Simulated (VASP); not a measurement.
# K2Pd (P4/mmm) in VASP: notebook, part 2 of 2

VASP 6.6.1.

## (3) Single point, r2SCAN (38.06 Å³/atom)

This run uses another cell than the first one, of 38.06 Å³/atom.

File POSCAR:

```
K2Pd
1.0
    5.7644198004      0.0000000000      0.0000000000
    0.0000000000      5.7644198004      0.0000000000
    0.0000000000      0.0000000000      3.4362178223
K Pd
2 1
Direct
    0.0000000000      0.5000000000      0.5000000000
    0.5000000000      0.0000000000      0.5000000000
    0.0000000000      0.0000000000      0.0000000000
```

File INCAR.step1:

```
SYSTEM = K2Pd
  ALGO = Normal
  EDIFF = 1E-4
  ENCUT = 520
  GGA = PE
  ISMEAR = 0
  LASPH = .True.
  LCHARG = .False.
  LREAL = .False.
  LWAVE = .True.
  NBANDS = 21
  NELM = 100
  PREC = Accurate
  SIGMA = 0.1
```

File INCAR.step2:

```
SYSTEM = K2Pd
  ALGO = Normal
  EDIFF = 1E-7
  ENCUT = 520
  ISIF = 2
  ISMEAR = 0
  ISTART = 1
  LASPH = .True.
  LCHARG = .False.
  LMIXTAU = .True.
  LREAL = .False.
  LWAVE = .False.
  METAGGA = R2SCAN
  NBANDS = 21
  NELM = 100
  PREC = Accurate
  SIGMA = 0.1
```

File KPOINTS:

```
k-points
0
Gamma
  8 8 12
  0 0 0
```

Potentials or basis: VASP PAW PBE potentials, release 64 (K_sv, Pd).

The run is started by

```console
$ cat potpaw_PBE.64/K_sv/POTCAR potpaw_PBE.64/Pd/POTCAR > POTCAR
$ cp INCAR.step1 INCAR
$ mpirun -np 1 vasp_std > vasp.out
$ cp INCAR.step2 INCAR
$ mpirun -np 1 vasp_std > vasp.out
```

OUTCAR:

```text
SYSTEM = K2Pd
   EDIFF = 1E-7
   ENCUT = 520
   ISIF = 2
   ISMEAR = 0
   ISTART = 1
   LASPH = .True.
   LREAL = .False.
   METAGGA = R2SCAN
   NELM = 100
   PREC = Accurate

 ion  position               nearest neighbor table
   1  0.000  0.500  0.500-   3 3.36   3 3.36   3 3.36   3 3.36
   2  0.500  0.000  0.500-   3 3.36   3 3.36   3 3.36   3 3.36
   3  0.000  0.000  0.000-   1 3.36   2 3.36   1 3.36   2 3.36   1 3.36   1 3.36   2 3.36   2 3.36

  LATTYP: Found a simple tetragonal cell.
 ALAT       =     5.7644198004
 C/A-ratio  =     0.5961081846

  Lattice vectors:

 A1 = (   5.7644198004,   0.0000000000,   0.0000000000)
 A2 = (   0.0000000000,   5.7644198004,   0.0000000000)
 A3 = (   0.0000000000,   0.0000000000,   3.4362178223)

Analysis of symmetry for initial positions (statically):
=====================================================================
 Subroutine PRICEL returns:
 Original cell was already a primitive cell.

 Routine SETGRP: Setting up the symmetry group for a
 simple tetragonal supercell.

 Subroutine GETGRP returns: Found 16 space group operations
 (whereof 16 operations were pure point group operations)
 out of a pool of 16 trial point group operations.

The static configuration has the point symmetry D_4h.

Analysis of symmetry for dynamics (positions and initial velocities):
=====================================================================
 Subroutine PRICEL returns:
 Original cell was already a primitive cell.

 Routine SETGRP: Setting up the symmetry group for a
 simple tetragonal supercell.

 Subroutine GETGRP returns: Found 16 space group operations
 (whereof 16 operations were pure point group operations)
 out of a pool of 16 trial point group operations.

The dynamic configuration has the point symmetry D_4h.

 Subroutine INISYM returns: Found 16 space group operations
 (whereof 16 operations are pure point group operations),
 and found     1 'primitive' translations

[... 110 lines left out ...]
   EFERMI =   0.00;   METHOD = LEGACY
   ISMEAR =     0;   SIGMA  =   0.10  broadening in eV -4-tet -1-fermi 0-gaus
   EFERMI_NEDOS =   21; number of points for ismear=-14 and -15
   IALGO  =     38    algorithm
   IMIX   =      4    mixing-type and parameters
     AMIX     =   0.40;   BMIX     =  1.00
     AMIX_MAG =   1.60;   BMIX_MAG =  1.00
  volume/ion in A,a.u.               =      38.06       256.84
  Fermi-wavevector in a.u.,A,eV,Ry     =   1.024700  1.936403 14.286264  1.050011
  Thomas-Fermi vector in A             =   2.158501
   LORBIT       =      0    0 simple, 1 ext, 2 COOP (PROOUT), +10 PAW based schemes
   METAGGA = R2SCAN    functional components
   LHFCALC =     F    Hartree Fock is set to
   AEXX    =    0.0000 exact exchange contribution
   IVDW    =     0    specifies the selected vdW correction
   LEPSILON=     F    determine dielectric tensor
   LRPA    =     F    only Hartree local field effects (RPA)
 non-spin polarized calculation
 Gauss-broadening in eV      SIGMA  =   0.10
  energy-cutoff  :      520.00
  volume of cell :      114.18
 maximum number of plane-waves:      3102
 NGX is ok and might be reduce to    48
   NGX = 21   NGY = 21   NGZ = 13

 number of electron      28.0000001 magnetization

 Free energy of the ion-electron system (eV)
  ---------------------------------------------------
  ext. energy  EPLUGINS =         0.00000000
  ---------------------------------------------------
  free energy    TOTEN  =       -34.51490398 eV

  energy without entropy =      -34.50852691  energy(sigma->0) =      -34.51171544

 E-fermi :   1.5775     XC(G=0):  -7.7949

 val. band max:        1.5355019570   @ k =   0.3750   0.3750   0.0000
 cond. band min:       1.5793359595   @ k =   0.5000   0.0000   0.2500
 fundamental gap:      0.0438340025
 Fermi energy:         1.5775004356

 k-point     1 :       0.0000    0.0000    0.0000
  band No.  band energies     occupation
      1     -31.4066      2.00000
      2     -31.3891      2.00000
      3     -14.2288      2.00000
      4     -14.2288      2.00000
      5     -13.9969      2.00000
      6     -13.9969      2.00000
[... 565 lines left out ...]
     20       6.4344      0.00000
     21       6.6999      0.00000

 [... further k-points ...]
[... 5 lines left out ...]
  --------------------------------------------------------------------------------------
  -------------------------------------------------------------------------------------
  Total       -0.2876802     -0.2876802     -0.2499254      0.0000000      0.0000000      0.0000000
  in kB       -4.0367201     -4.0367201     -3.5069461      0.0000000      0.0000000      0.0000000
  external PRESSURE =      -3.8601287 kB  Pullay stress =       0.0000000 kB

 VOLUME and BASIS-vectors are now :
 -----------------------------------------------------------------------------
  energy-cutoff  :      520.00
  volume of cell :      114.18
      direct lattice vectors                 reciprocal lattice vectors
     5.764419800  0.000000000  0.000000000     0.173477997  0.000000000  0.000000000
     0.000000000  5.764419800  0.000000000     0.000000000  0.173477997  0.000000000
     0.000000000  0.000000000  3.436217822     0.000000000  0.000000000  0.291017640

 POSITION                                       TOTAL-FORCE (eV/Angst)
 -----------------------------------------------------------------------------------
      0.00000      2.88221      1.71811         0.000000      0.000000      0.000000
      2.88221      0.00000      1.71811         0.000000      0.000000      0.000000
      0.00000      0.00000      0.00000         0.000000      0.000000      0.000000
 -----------------------------------------------------------------------------------
    total drift:                                0.000000      0.000000     -0.000000

  FREE ENERGIE OF THE ION-ELECTRON SYSTEM (eV)
  ---------------------------------------------------
  free  energy   TOTEN  =       -34.5149039803 eV

  energy  without entropy=      -34.5085269093  energy(sigma->0) =      -34.51171544
```

OUTCAR.step1:

```text
SYSTEM = K2Pd
   EDIFF = 1E-4
   ENCUT = 520
   GGA = PE
   ISMEAR = 0
   LASPH = .True.
   LREAL = .False.
   NELM = 100
[... 800 lines left out ...]
      0.00000      2.88221      1.71811         0.000000      0.000000      0.000000
      2.88221      0.00000      1.71811         0.000000      0.000000      0.000000
      0.00000      0.00000      0.00000         0.000000      0.000000      0.000000
 -----------------------------------------------------------------------------------
    total drift:                                0.000000      0.000000     -0.000000

  FREE ENERGIE OF THE ION-ELECTRON SYSTEM (eV)
  ---------------------------------------------------
  free  energy   TOTEN  =        -6.9157012607 eV

  energy  without entropy=       -6.9102309879  energy(sigma->0) =       -6.91296612
```

Wall time 6.8 min (1 thread of Intel Xeon 6975P-C (Granite Rapids), shared host); peak memory 0.43 GiB.

Results:

```
Free energy            : -34.5149 eV
Pressure               : -0.4 GPa
Band gap on the k mesh : zero (bands 14 and 15 overlap by 2.02 eV)
```

Caveat: the PAW data sets were made with another functional, which shifts forces and pressure a little.
